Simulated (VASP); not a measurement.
# ZrSc (P-6m2) in VASP: a series of runs

ZrSc is run at these levels: PBEsol; tasks: relaxation of cell and atoms.

All numbers are computed with VASP 6.6.1; they aren't measurements. Logs are shortened: lines on timing, memory, paths and dates and some standing lists are left out, and cuts for length are marked.

## (1) The cell of the first run

Symmetry: P-6m2, No. 187, hexagonal system. The conventional cell has a = 3.213 Å, b = 3.213 Å, c = 5.059 Å, α = 90.00°, β = 90.00°, γ = 120.00°. Within 4.1 Å of Zr (site symmetry -6m2) lie 6 Sc at 3.14 Å and 6 Zr at 3.21 Å. Sc (site symmetry -6m2) has 6 Zr at 3.14 Å and 6 Sc at 3.21 Å within 4.1 Å.

## (2) Relaxation of cell and atoms, PBEsol, target pressure 1 GPa, at which the enthalpy is minimised

Input file INCAR:

```
PREC = Accurate
ENCUT = 600
EDIFF = 1E-6
ISMEAR = 0
SIGMA = 0.1
LREAL = False
LASPH = True
NELM = 60
ALGO = Fast
ISIF = 3
LWAVE = False
LCHARG = False
GGA = PS
IBRION = 2
NSW = 70
EDIFFG = -0.008
PSTRESS = 10.0
```

Input file KPOINTS:

```
Automatic mesh
0
Gamma
  15 15 8
```

Input file POSCAR:

```
ZrSc
1.0
    3.2134159772      0.0000000000      0.0000000000
   -1.6067079886      2.7828998692      0.0000000000
    0.0000000000      0.0000000000      5.0587164488
Zr Sc
1 1
Direct
    0.6666666667      0.3333333333      0.0000000000
    0.0000000000      0.0000000000      0.5000000000
```

Potentials or basis: VASP PAW PBE potentials, release 64 (Zr_sv, Sc_sv).

Command:

```sh
cat potpaw_PBE.64/Zr_sv/POTCAR potpaw_PBE.64/Sc_sv/POTCAR > POTCAR
mpirun -np 1 vasp_std > vasp.out
```

OUTCAR:

```text
PREC = Accurate
   ENCUT = 600
   EDIFF = 1E-6
   ISMEAR = 0
   LREAL = False
   LASPH = True
   NELM = 60
   ISIF = 3
   GGA = PS
   IBRION = 2
   NSW = 70
   EDIFFG = -0.008
   PSTRESS = 10.0

 ion  position               nearest neighbor table
   1  0.667  0.333  0.000-   2 3.14   2 3.14   2 3.14   2 3.14   2 3.14   2 3.14
   2  0.000  0.000  0.500-   1 3.14   1 3.14   1 3.14   1 3.14   1 3.14   1 3.14

  LATTYP: Found a hexagonal cell.
 ALAT       =     3.2134159772
 C/A-ratio  =     1.5742488631

  Lattice vectors:

 A1 = (   3.2134159772,   0.0000000000,   0.0000000000)
 A2 = (  -1.6067079886,   2.7828998692,   0.0000000000)
 A3 = (   0.0000000000,   0.0000000000,   5.0587164488)

Analysis of symmetry for initial positions (statically):
=====================================================================
 Subroutine PRICEL returns:
 Original cell was already a primitive cell.

 Routine SETGRP: Setting up the symmetry group for a
 hexagonal supercell.

 Subroutine GETGRP returns: Found 12 space group operations
 (whereof 12 operations were pure point group operations)
 out of a pool of 24 trial point group operations.

The static configuration has the point symmetry D_3h.

Analysis of symmetry for dynamics (positions and initial velocities):
=====================================================================
 Subroutine PRICEL returns:
 Original cell was already a primitive cell.

 Routine SETGRP: Setting up the symmetry group for a
 hexagonal supercell.

 Subroutine GETGRP returns: Found 12 space group operations
 (whereof 12 operations were pure point group operations)
 out of a pool of 24 trial point group operations.

The dynamic configuration has the point symmetry D_3h.

 Subroutine INISYM returns: Found 12 space group operations
 (whereof 12 operations are pure point group operations),
 and found     1 'primitive' translations

----------------------------------------------------------------------------------------

                                     Primitive cell

  volume of cell :      45.2382

  direct lattice vectors                    reciprocal lattice vectors
     3.213415977  0.000000000  0.000000000     0.311195316  0.179668699  0.000000000
[... 155 lines left out ...]
    -1.606707989  2.782899869  0.000000000     0.000000000  0.359337399  0.000000000
     0.000000000  0.000000000  5.058716449     0.000000000  0.000000000  0.197678603

 POSITION                                       TOTAL-FORCE (eV/Angst)
 -----------------------------------------------------------------------------------
      1.60671      0.92763      0.00000        -0.000000      0.000000      0.000000
      0.00000      0.00000      2.52936         0.000000      0.000000      0.000000
 -----------------------------------------------------------------------------------
    total drift:                               -0.000000      0.000000      0.000000

  FREE ENERGIE OF THE ION-ELECTRON SYSTEM (eV)
  ---------------------------------------------------
  free  energy   TOTEN  =       -15.6819490548 eV

  energy  without entropy=      -15.6632279966  energy(sigma->0) =      -15.67258853

  enthalpy is  TOTEN    =       -15.3995948343 eV   P V=        0.2823542204

--------------------------------------- Ionic step        2  -------------------------------------------

 number of electron      22.9999999 magnetization

 Free energy of the ion-electron system (eV)
  ---------------------------------------------------
  ext. energy  EPLUGINS =         0.00000000
  ---------------------------------------------------
  free energy    TOTEN  =       -15.68129085 eV

  energy without entropy =      -15.66260074  energy(sigma->0) =      -15.67194579

 E-fermi :   6.5463     XC(G=0): -10.8600

 val. band max:        6.5445495172   @ k =   0.2667   0.0667   0.2500
 cond. band min:       6.5487325985   @ k =   0.4000   0.0667   0.5000
 fundamental gap:      0.0041830814
 Fermi energy:         6.5462500966

 k-point     1 :       0.0000    0.0000    0.0000
  band No.  band energies     occupation
      1     -42.3435      2.00000
      2     -41.8750      2.00000
      3     -21.2326      2.00000
      4     -20.8821      2.00000
      5     -20.8821      2.00000
      6     -19.8854      2.00000
      7     -19.5427      2.00000
      8     -19.5427      2.00000
      9       1.1415      2.00000
     10       4.1363      2.00000
     11       7.7194      0.00000
     12       7.8429      0.00000
     13       7.8429      0.00000
     14       8.2538      0.00000
[... 401 lines left out ...]
      2     -41.7859      2.00000
      3     -21.2104      2.00000
      4     -21.0549      2.00000
      5     -21.0485      2.00000
      6     -20.1804      2.00000
      7     -19.9047      2.00000
      8     -19.8690      2.00000
      9       4.9943      2.00000
     10       5.1689      2.00000
     11       5.4033      2.00000
     12       6.0531      2.00000
     13       7.0947      0.00000
     14       7.8509      0.00000
     15       8.6030      0.00000

 [... further k-points ...]

------------------------ aborting loop because EDIFF is reached ----------------------------------------

  FORCE on cell =-STRESS in cart. coord.  units (eV):
  Direction    XX          YY          ZZ          XY          YZ          ZX
  --------------------------------------------------------------------------------------
  -------------------------------------------------------------------------------------
  Total        0.2960228      0.2960228      0.2976102      0.0000000      0.0000000     -0.0000000
  in kB       10.5099072     10.5099072     10.5662666      0.0000000      0.0000000     -0.0000000
  external PRESSURE =       0.5286937 kB  Pullay stress =      10.0000000 kB

 VOLUME and BASIS-vectors are now :
 -----------------------------------------------------------------------------
  energy-cutoff  :      600.00
  volume of cell :       45.13
      direct lattice vectors                 reciprocal lattice vectors
     3.210840976  0.000000000 -0.000000000     0.311444885  0.179812788 -0.000000000
    -1.605420488  2.780669853  0.000000000     0.000000000  0.359625577  0.000000000
     0.000000000  0.000000000  5.054387993     0.000000000  0.000000000  0.197847890

 POSITION                                       TOTAL-FORCE (eV/Angst)
 -----------------------------------------------------------------------------------
      1.60542      0.92689     -0.00000         0.000000      0.000000      0.000000
      0.00000      0.00000      2.52719        -0.000000     -0.000000     -0.000000
 -----------------------------------------------------------------------------------
    total drift:                               -0.000000      0.000000      0.000000

  FREE ENERGIE OF THE ION-ELECTRON SYSTEM (eV)
  ---------------------------------------------------
  free  energy   TOTEN  =       -15.6812908511 eV

  energy  without entropy=      -15.6626007375  energy(sigma->0) =      -15.67194579

  enthalpy is  TOTEN    =       -15.3996301736 eV   P V=        0.2816606775

 reached required accuracy - stopping structural energy minimisation
```

OSZICAR:

```text
N       E                     dE             d eps       ncg     rms          rms(c)
DAV:   1     0.320428732479E+03    0.32043E+03   -0.12863E+04  4050   0.174E+03
DAV:   2     0.894849380767E+01   -0.31148E+03   -0.30828E+03  5001   0.522E+02
DAV:   3    -0.150733784999E+02   -0.24022E+02   -0.23670E+02  6629   0.142E+02
[... 31 lines left out ...]
RMM:   6    -0.156812843066E+02   -0.11522E-04   -0.66054E-05  5221   0.640E-02    0.426E-03
RMM:   7    -0.156812870126E+02   -0.27060E-05   -0.27529E-05  4760   0.481E-02    0.519E-03
RMM:   8    -0.156812886933E+02   -0.16807E-05   -0.17858E-05  4195   0.355E-02    0.671E-03
RMM:   9    -0.156812905181E+02   -0.18248E-05   -0.11075E-05  4041   0.300E-02    0.119E-02
RMM:  10    -0.156812908511E+02   -0.33295E-06   -0.69752E-06  3682   0.326E-02
   2 F= -.15399630E+02 E0= -.15390285E+02  d E =-.353393E-04
```

Wall time 2.1 min (1 thread of Intel Xeon 6975P-C (Granite Rapids), shared host); peak memory 0.28 GiB.

What came out:

```yaml
Free_energy: -15.6813 eV
Relaxed_volume: 22.56 Å³/atom
Relaxed_cell: a = 3.211 Å, b = 3.211 Å, c = 5.054 Å, α = 90.00°, β = 90.00°, γ = 120.00°
Space_group_after_relaxing_to_0.1_Å: P-6m2 (No. 187)
Energy_change_on_relaxing_the_run_minimises_the_enthalpy: +0.3 meV/atom
Ionic_steps: 2
Pressure_after_relaxing: 1.1 GPa
Band_gap_on_the_k_mesh: zero (an odd number of electrons rules out a gap without spin polarisation)
```

Step by step:
```csv
step,energy change (eV),largest force (eV/Å),pressure (GPa),volume (Å³)
1,0.0000,0.0000,0.88,45.24
2,0.0007,0.0000,1.05,45.13
```

Final structure:
```
CELL_PARAMETERS angstrom
3.21084 0.00000 0.00000
-1.60542 2.78067 0.00000
0.00000 0.00000 5.05439
ATOMIC_POSITIONS crystal
Zr 0.66667 0.33333 0.00000
Sc 0.00000 0.00000 0.50000
```

Levels at points of the mesh, in eV from the Fermi level:
```
           k point  band 8  band 9  band 10  band 11  band 12  band 13  band 14  band 15
(0.00, 0.00, 0.00)  -26.09   -5.40    -2.41     1.17     1.30     1.30     1.71     2.10
(0.00, 0.00, 0.50)  -26.09   -3.88    -3.50     0.22     1.05     1.08     1.08     1.52
```

Caveat: the cell is relaxed towards a set pressure, so the run minimises the enthalpy, not the energy; the PAW data sets were made with another functional, which shifts forces and pressure a little.

## (3) Relaxation of cell and atoms, PBEsol, target pressure -1 GPa, at which the enthalpy is minimised

This run uses another cell than the first one, of 23.07 Å³/atom.

Input file INCAR:

```
  ALGO = Fast
  EDIFF = 1E-6
  EDIFFG = -0.008
  ENCUT = 600
  GGA = PS
  IBRION = 2
  ISIF = 3
  ISMEAR = 0
  LASPH = T
  LCHARG = F
  LREAL = F
  LWAVE = F
  NELM = 80
  NSW = 70
  PREC = Accurate
  PSTRESS = -10.0
  SIGMA = 0.1
```

Input file KPOINTS:

```
k-points
0
Gamma
  15 15 8
```

Input file POSCAR:

```
ZrSc
1.0
    3.2344874639      0.0000000000      0.0000000000
   -1.6172437320      2.8011483120      0.0000000000
    0.0000000000      0.0000000000      5.0918882128
Zr Sc
1 1
Direct
    0.6666666667      0.3333333333      0.0000000000
    0.0000000000      0.0000000000      0.5000000000
```

Potentials or basis: VASP PAW PBE potentials, release 64 (Zr_sv, Sc_sv).

Command:

```sh
cat potpaw_PBE.64/Zr_sv/POTCAR potpaw_PBE.64/Sc_sv/POTCAR > POTCAR
mpirun -np 1 vasp_std > vasp.out
```

Wall time 3.1 min (1 thread of Intel Xeon 6975P-C (Granite Rapids), shared host); peak memory 0.29 GiB.

Results (log left out):

```
Free energy                                                : -15.6816 eV
Relaxed volume                                             : 23.17 Å³/atom
Relaxed cell                                               : a = 3.239 Å, b = 3.239 Å, c = 5.100 Å, α = 90.00°, β = 90.00°, γ = 120.00°
Space group after relaxing (to 0.1 Å)                      : P-6m2 (No. 187)
Energy change on relaxing (the run minimises the enthalpy) : +0.5 meV/atom
Ionic steps                                                : 3
Pressure after relaxing                                    : -1.0 GPa
Band gap on the k mesh                                     : zero (an odd number of electrons rules out a gap without spin polarisation)
```

The path:
```csv
step,energy change (eV),largest force (eV/Å),pressure (GPa),volume (Å³)
1,0.0000,0.0000,-0.67,46.13
2,0.0018,0.0000,-1.20,46.45
3,0.0011,0.0000,-1.01,46.34
```

Final structure:
```
CELL_PARAMETERS angstrom
3.23916 0.00000 0.00000
-1.61958 2.80520 0.00000
0.00000 0.00000 5.09997
ATOMIC_POSITIONS crystal
Zr 0.66667 0.33333 0.00000
Sc 0.00000 0.00000 0.50000
```

Levels at points of the mesh, in eV from the Fermi level:
```csv
k point,band 9,band 10,band 11,band 12,band 13,band 14,band 15
"(0.00, 0.00, 0.00)",-5.36,-2.35,1.08,1.28,1.28,1.67,2.05
"(0.00, 0.00, 0.50)",-3.87,-3.49,0.22,1.03,1.07,1.07,1.49
```

Caveat: the cell is relaxed towards a set pressure, so the run minimises the enthalpy, not the energy; the PAW data sets were made with another functional, which shifts forces and pressure a little.

[end of part 1 of 2]
